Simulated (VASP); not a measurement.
# VBiO4 (C2/c) in VASP: single point with LDA

Aim: the single point of VBiO4 with LDA.

Program: VASP 6.6.1. These are calculated values, not measurements. Logs are shortened: lines on timing, memory, paths and dates and some standing lists are left out, and cuts for length are marked.

## (1) The cell of the first run

The typed cell holds 12 atoms: a = 6.744 Å, b = 6.744 Å, c = 5.062 Å, α = 112.04°, β = 112.04°, γ = 115.88°.

## (2) Single point, LDA

INCAR reads:

```
PREC = Accurate
ENCUT = 520
EDIFF = 1E-7
ISMEAR = 0
SIGMA = 0.01
LREAL = False
LASPH = True
NELM = 100
ALGO = Normal
ISIF = 2
LWAVE = False
LCHARG = False
GGA = CA
NBANDS = 64
LUSENCCL = False
```

KPOINTS reads:

```
regular mesh
0
Gamma
  4 4 4
```

POSCAR reads:

```
VBiO4
1.0
    3.5795419255     -5.7149843440     -0.0354841723
    3.5795419255      5.7149843440     -0.0354841723
   -3.5425813874      0.0000000000      3.6158246628
V Bi O
2 2 8
Direct
    0.8750252446      0.1249747554      0.7500000000
    0.1249747554      0.8750252446      0.2500000000
    0.3749879566      0.6250120434      0.7500000000
    0.6250120434      0.3749879566      0.2500000000
    0.9359400095      0.3456618411      0.6414952354
    0.6543381589      0.0640599905      0.8585047646
    0.0640599905      0.6543381589      0.3585047646
    0.3456618411      0.9359400095      0.1414952354
    0.7958865269      0.7055942765      0.8599124162
    0.2944057235      0.2041134731      0.6400875838
    0.2041134731      0.2944057235      0.1400875838
    0.7055942765      0.7958865269      0.3599124162
```

Potentials or basis: VASP PAW LDA potentials, release 64 (V_sv, Bi_d, O).

Run with:

```sh
$ cat potpaw_LDA.64/V_sv/POTCAR potpaw_LDA.64/Bi_d/POTCAR potpaw_LDA.64/O/POTCAR > POTCAR
$ mpirun -np 1 vasp_std > vasp.out
```

OUTCAR:

```text
PREC = Accurate
   ENCUT = 520
   EDIFF = 1E-7
   ISMEAR = 0
   LREAL = False
   LASPH = True
   NELM = 100
   ISIF = 2
   GGA = CA

 ion  position               nearest neighbor table
   1  0.875  0.125  0.750-   5 1.71   6 1.71  11 1.71  12 1.71
   2  0.125  0.875  0.250-   7 1.71   8 1.71   9 1.71  10 1.71
   3  0.375  0.625  0.750-   5 2.40   6 2.40  12 2.40  11 2.40   8 2.43   7 2.43  10 2.43   9 2.43
                             4 3.82   4 3.82   4 3.82   4 3.82
   4  0.625  0.375  0.250-   7 2.40   8 2.40   9 2.40  10 2.40   6 2.43   5 2.43  12 2.43  11 2.43
                             3 3.82   3 3.82   3 3.82   3 3.82
   5  0.936  0.346  0.641-   1 1.71   3 2.40   4 2.43
   6  0.654  0.064  0.859-   1 1.71   3 2.40   4 2.43
   7  0.064  0.654  0.359-   2 1.71   4 2.40   3 2.43
   8  0.346  0.936  0.141-   2 1.71   4 2.40   3 2.43
   9  0.796  0.706  0.860-   2 1.71   4 2.40   3 2.43
  10  0.294  0.204  0.640-   2 1.71   4 2.40   3 2.43
  11  0.204  0.294  0.140-   1 1.71   3 2.40   4 2.43
  12  0.706  0.796  0.360-   1 1.71   3 2.40   4 2.43

  LATTYP: Found a base centered monoclinic cell.
 ALAT       =     7.1594355987
 B/A-ratio  =     1.5964901884
 C/A-ratio  =     0.7070421041
 COS(beta)  =    -0.7068813870

  Lattice vectors:

 A1 = (   3.5795419255,  -5.7149843440,  -0.0354841723)
 A2 = (   3.5795419255,   5.7149843440,  -0.0354841723)
 A3 = (  -3.5425813874,   0.0000000000,   3.6158246628)

Analysis of symmetry for initial positions (statically):
=====================================================================
 Subroutine PRICEL returns:
 Original cell was already a primitive cell.

 Routine SETGRP: Setting up the symmetry group for a
 base centered monoclinic supercell.

 Subroutine GETGRP returns: Found  4 space group operations
 (whereof  2 operations were pure point group operations)
 out of a pool of  4 trial point group operations.

The static configuration has the point symmetry S_2 .
 The point group associated with its full space group is C_2h.

Analysis of symmetry for dynamics (positions and initial velocities):
=====================================================================
 Subroutine PRICEL returns:
 Original cell was already a primitive cell.

 Routine SETGRP: Setting up the symmetry group for a
 base centered monoclinic supercell.

 Subroutine GETGRP returns: Found  4 space group operations
 (whereof  2 operations were pure point group operations)
 out of a pool of  4 trial point group operations.

The dynamic configuration has the point symmetry S_2 .
 The point group associated with its full space group is C_2h.

 Subroutine INISYM returns: Found  4 space group operations
 (whereof  2 operations are pure point group operations),
 and found     1 'primitive' translations

----------------------------------------------------------------------------------------

                                     Primitive cell

  volume of cell :     146.5012

  direct lattice vectors                    reciprocal lattice vectors
     3.579541926 -5.714984344 -0.035484172     0.141052615 -0.087489304  0.138195409
     3.579541926  5.714984344 -0.035484172     0.141052615  0.087489304  0.138195409
    -3.542581387  0.000000000  3.615824663     0.002768461  0.000000000  0.279274465

  length of vectors
     6.743546958  6.743546958  5.062022410     0.215981920  0.215981920  0.279288187

  position of ions in fractional coordinates (direct lattice)
     0.875025245  0.124974755  0.750000000
     0.124974755  0.875025245  0.250000000
     0.374987957  0.625012043  0.750000000
     0.625012043  0.374987957  0.250000000
     0.935940010  0.345661841  0.641495235
     0.654338159  0.064059990  0.858504765
     0.064059990  0.654338159  0.358504765
     0.345661841  0.935940010  0.141495235
     0.795886527  0.705594277  0.859912416
     0.294405723  0.204113473  0.640087584
     0.204113473  0.294405723  0.140087584
     0.705594277  0.795886527  0.359912416

  ion indices of the primitive-cell ions
   primitive index   ion index
                 1           1
                 2           2
                 3           3
                 4           4
                 5           5
                 6           6
                 7           7
                 8           8
                 9           9
                10          10
                11          11
                12          12

----------------------------------------------------------------------------------------

 KPOINTS: regular mesh

Automatic generation of k-mesh.
 Grid dimensions read from file:
 generate k-points for:    4    4    4

 Generating k-lattice:

  Cartesian coordinates                     Fractional coordinates (reciprocal lattice)
     0.035263154 -0.021872326  0.034548852     0.250000000 -0.000000000  0.000000000
     0.035263154  0.021872326  0.034548852    -0.000000000  0.250000000  0.000000000
     0.000692115  0.000000000  0.069818616     0.000000000  0.000000000  0.250000000

  Length of vectors
     0.053995480  0.053995480  0.069822047

  Shift w.r.t. Gamma in fractional coordinates (k-lattice)
     0.000000000  0.000000000  0.000000000

 Subroutine IBZKPT returns following result:
 ===========================================

 Found     24 irreducible k-points:

 Following reciprocal coordinates:
            Coordinates               Weight
  0.000000  0.000000  0.000000      1.000000
  0.250000  0.000000  0.000000      4.000000
  0.500000  0.000000  0.000000      2.000000
  0.250000  0.250000  0.000000      2.000000
  0.500000  0.250000  0.000000      4.000000
 -0.250000  0.250000  0.000000      2.000000
[... 16 lines left out ...]
 -0.250000  0.250000  0.500000      2.000000
  0.500000  0.500000  0.500000      1.000000
   k-points           NKPTS =     24   k-points in BZ     NKDIM =     24   number of bands    NBANDS=     64
   number of dos      NEDOS =    301   number of ions     NIONS =     12
   total plane-waves  NPLWV = 100000
   dimension x,y,z NGX =    50 NGY =   50 NGZ =   40
   dimension x,y,z NGXF=   100 NGYF=  100 NGZF=   80
   ions per type =               2   2   8
   NGX,Y,Z   is equivalent  to a cutoff of  12.33, 12.33, 13.14 a.u.
   NGXF,Y,Z  is equivalent  to a cutoff of  24.65, 24.65, 26.27 a.u.
 SYSTEM =  unknown system
   PREC   = accura    normal or accurate (medium, high low for compatibility)
   ISTART =      0    job   : 0-new  1-cont  2-samecut
   ICHARG =      2    charge: 1-file 2-atom 10-const
   ISPIN  =      1    spin polarized calculation?
   LNONCOLLINEAR =      F non collinear calculations
   LSORBIT =      F    spin-orbit coupling
   LASPH  =      T    aspherical Exc in radial PAW
   ENCUT  =  520.0 eV  38.22 Ry    6.18 a.u.  12.54 12.54  9.41*2*pi/ulx,y,z
   NELM   =    100;   NELMIN=  2; NELMDL= -5     # of ELM steps
   EDIFF  = 0.1E-06   stopping-criterion for ELM
   LREAL  =      F    real-space projection
   EDIFFG = 0.1E-05   stopping-criterion for IOM
   NSW    =      0    number of steps for IOM
   IBRION =     -1    ionic relax: 0-MD 1-quasi-New 2-CG
   NFREE  =      0    steps in history (QN), initial steepest desc. (CG)
   ISIF   =      2    stress and relaxation
   ISYM   =      2    0-nonsym 1-usesym 2-fastsym
   POTIM  = 0.5000    time-step for ionic-motion
   TEBEG  =    0.0;   TEEND  =   0.0 temperature during run
   PSTRESS=    0.0 pullay stress
   NELECT =     104.0000    total number of electrons
   NUPDOWN=      -1.0000    fix difference up-down
   EMIN   =  10.00;   EMAX   =-10.00  energy-range for DOS
   EFERMI =   0.00;   METHOD = LEGACY
   ISMEAR =     0;   SIGMA  =   0.01  broadening in eV -4-tet -1-fermi 0-gaus
   EFERMI_NEDOS =   21; number of points for ismear=-14 and -15
   IALGO  =     38    algorithm
   IMIX   =      4    mixing-type and parameters
     AMIX     =   0.40;   BMIX     =  1.00
     AMIX_MAG =   1.60;   BMIX_MAG =  1.00
  volume/ion in A,a.u.               =      12.21        82.39
  Fermi-wavevector in a.u.,A,eV,Ry     =   1.460401  2.759758 29.018121  2.132772
  Thomas-Fermi vector in A             =   2.576855
   LORBIT       =      0    0 simple, 1 ext, 2 COOP (PROOUT), +10 PAW based schemes
   GGA     = CA    functional components
   LHFCALC =     F    Hartree Fock is set to
   AEXX    =    0.0000 exact exchange contribution
   IVDW    =     0    specifies the selected vdW correction
   LEPSILON=     F    determine dielectric tensor
   LRPA    =     F    only Hartree local field effects (RPA)
 non-spin polarized calculation
 Gauss-broadening in eV      SIGMA  =   0.01
  energy-cutoff  :      520.00
  volume of cell :      146.50
 maximum number of plane-waves:      3959
   NGX = 25   NGY = 25   NGZ = 19

 number of electron     104.0000000 magnetization

 Free energy of the ion-electron system (eV)
  ---------------------------------------------------
  ext. energy  EPLUGINS =         0.00000000
  ---------------------------------------------------
  free energy    TOTEN  =       -98.62129992 eV

  energy without entropy =      -98.62129992  energy(sigma->0) =      -98.62129992

 E-fermi :   5.1649     XC(G=0): -11.6759

 val. band max:        4.9904279491   @ k =   0.5000   0.2500   0.5000
 cond. band min:       7.1255216296   @ k =   0.2500   0.2500   0.5000
 fundamental gap:      2.1350936805
 Fermi energy:         5.1649473008

 k-point     1 :       0.0000    0.0000    0.0000
  band No.  band energies     occupation
      1     -58.5129      2.00000
      2     -58.5118      2.00000
      3     -32.9325      2.00000
      4     -32.9323      2.00000
      5     -32.9295      2.00000
      6     -32.9293      2.00000
[... 56 lines left out ...]
     63      10.4721      0.00000
     64      10.4766      0.00000

 k-point     2 :       0.2500    0.0000    0.0000
  band No.  band energies     occupation
      1     -58.5127      2.00000
      2     -58.5119      2.00000
      3     -32.9331      2.00000
      4     -32.9326      2.00000
      5     -32.9299      2.00000
      6     -32.9287      2.00000
[... 1530 lines left out ...]
     63      11.0588      0.00000
     64      11.0588      0.00000

------------------------ aborting loop because EDIFF is reached ----------------------------------------

  FORCE on cell =-STRESS in cart. coord.  units (eV):
  Direction    XX          YY          ZZ          XY          YZ          ZX
  --------------------------------------------------------------------------------------
  -------------------------------------------------------------------------------------
  Total        1.3432921      1.0503684      1.3310796      0.0000000      0.0000000     -0.0129681
  in kB       14.6906086     11.4871150     14.5570487      0.0000000      0.0000000     -0.1418228
  external PRESSURE =      13.5782574 kB  Pullay stress =       0.0000000 kB

 VOLUME and BASIS-vectors are now :
 -----------------------------------------------------------------------------
  energy-cutoff  :      520.00
  volume of cell :      146.50
      direct lattice vectors                 reciprocal lattice vectors
     3.579541926 -5.714984344 -0.035484172     0.141052615 -0.087489304  0.138195409
     3.579541926  5.714984344 -0.035484172     0.141052615  0.087489304  0.138195409
    -3.542581387  0.000000000  3.615824663     0.002768461  0.000000000  0.279274465

 POSITION                                       TOTAL-FORCE (eV/Angst)
 -----------------------------------------------------------------------------------
      0.92261     -4.28653      2.67638         0.000000     -0.000017      0.000000
      2.69390      4.28653      0.86847         0.000000      0.000017      0.000000
      0.92261      1.42888      2.67638         0.000000     -0.000277      0.000000
      2.69390     -1.42888      0.86847         0.000000      0.000277      0.000000
      2.31500     -3.37343      2.27406         0.177594      0.122296     -0.054455
     -0.46979     -3.37343      3.07871        -0.177594      0.122296      0.054455
      1.30150      3.37343      1.27080        -0.177594     -0.122296      0.054455
      4.08629      3.37343      0.46615         0.177594     -0.122296     -0.054455
      2.32830     -0.51602      3.05601        -0.054404      0.122328     -0.177661
     -0.48309     -0.51602      2.29675         0.054404      0.122328      0.177661
      1.28820      0.51602      0.48884         0.054404     -0.122328      0.177661
      4.09959      0.51602      1.24810        -0.054404     -0.122328     -0.177661
 -----------------------------------------------------------------------------------
    total drift:                                0.000000      0.000000      0.000000

  FREE ENERGIE OF THE ION-ELECTRON SYSTEM (eV)
  ---------------------------------------------------
  free  energy   TOTEN  =       -98.6212999237 eV

  energy  without entropy=      -98.6212999237  energy(sigma->0) =      -98.62129992
```

Wall time 3.1 min (1 × NVIDIA H100 80GB with 1 thread of AMD EPYC 7R13 (Zen 3), shared host); peak memory 1.4 GiB.

Results:

```
Free energy            : -98.6213 eV
Pressure               : 1.4 GPa
Largest force          : 0.222 eV/Å
Band gap on the k mesh : 2.14 eV (least direct gap 2.14 eV)
```

Forces on the atoms (eV/Å):
```
V    0.000  0.000  0.000
V    0.000  0.000  0.000
Bi   0.000  0.000  0.000
Bi   0.000  0.000  0.000
O    0.178  0.122 -0.054
O   -0.178  0.122  0.054
O   -0.178 -0.122  0.054
O    0.178 -0.122 -0.054
O   -0.054  0.122 -0.178
O    0.054  0.122  0.178
O    0.054 -0.122  0.178
O   -0.054 -0.122 -0.178
```

Stress tensor (GPa, compression positive):
```
 1.47  0.00 -0.01
 0.00  1.15  0.00
-0.01  0.00  1.46
```

Levels at points of the mesh, in eV from the valence-band top:
```csv
k point,band 49,band 50,band 51,band 52,band 53,band 54,band 55,band 56
"(0.00, 0.00, 0.00)",-1.01,-0.74,-0.74,-0.46,2.35,2.86,3.15,3.48
"(0.50, 0.00, 0.00)",-1.19,-1.07,-0.52,-0.07,2.14,2.61,3.02,3.04
"(0.50, 0.50, 0.00)",-1.02,-1.02,-0.81,-0.81,2.97,2.97,3.05,3.05
"(0.00, 0.00, 0.50)",-1.05,-1.05,-0.23,-0.23,2.79,2.79,3.02,3.02
"(0.50, 0.00, 0.50)",-1.19,-1.07,-0.52,-0.07,2.14,2.61,3.02,3.04
"(0.50, 0.50, 0.50)",-1.05,-1.05,-0.23,-0.23,2.79,2.79,3.02,3.02
```

Caveat: spin-orbit coupling is left out, which moves the levels of the heavy elements.
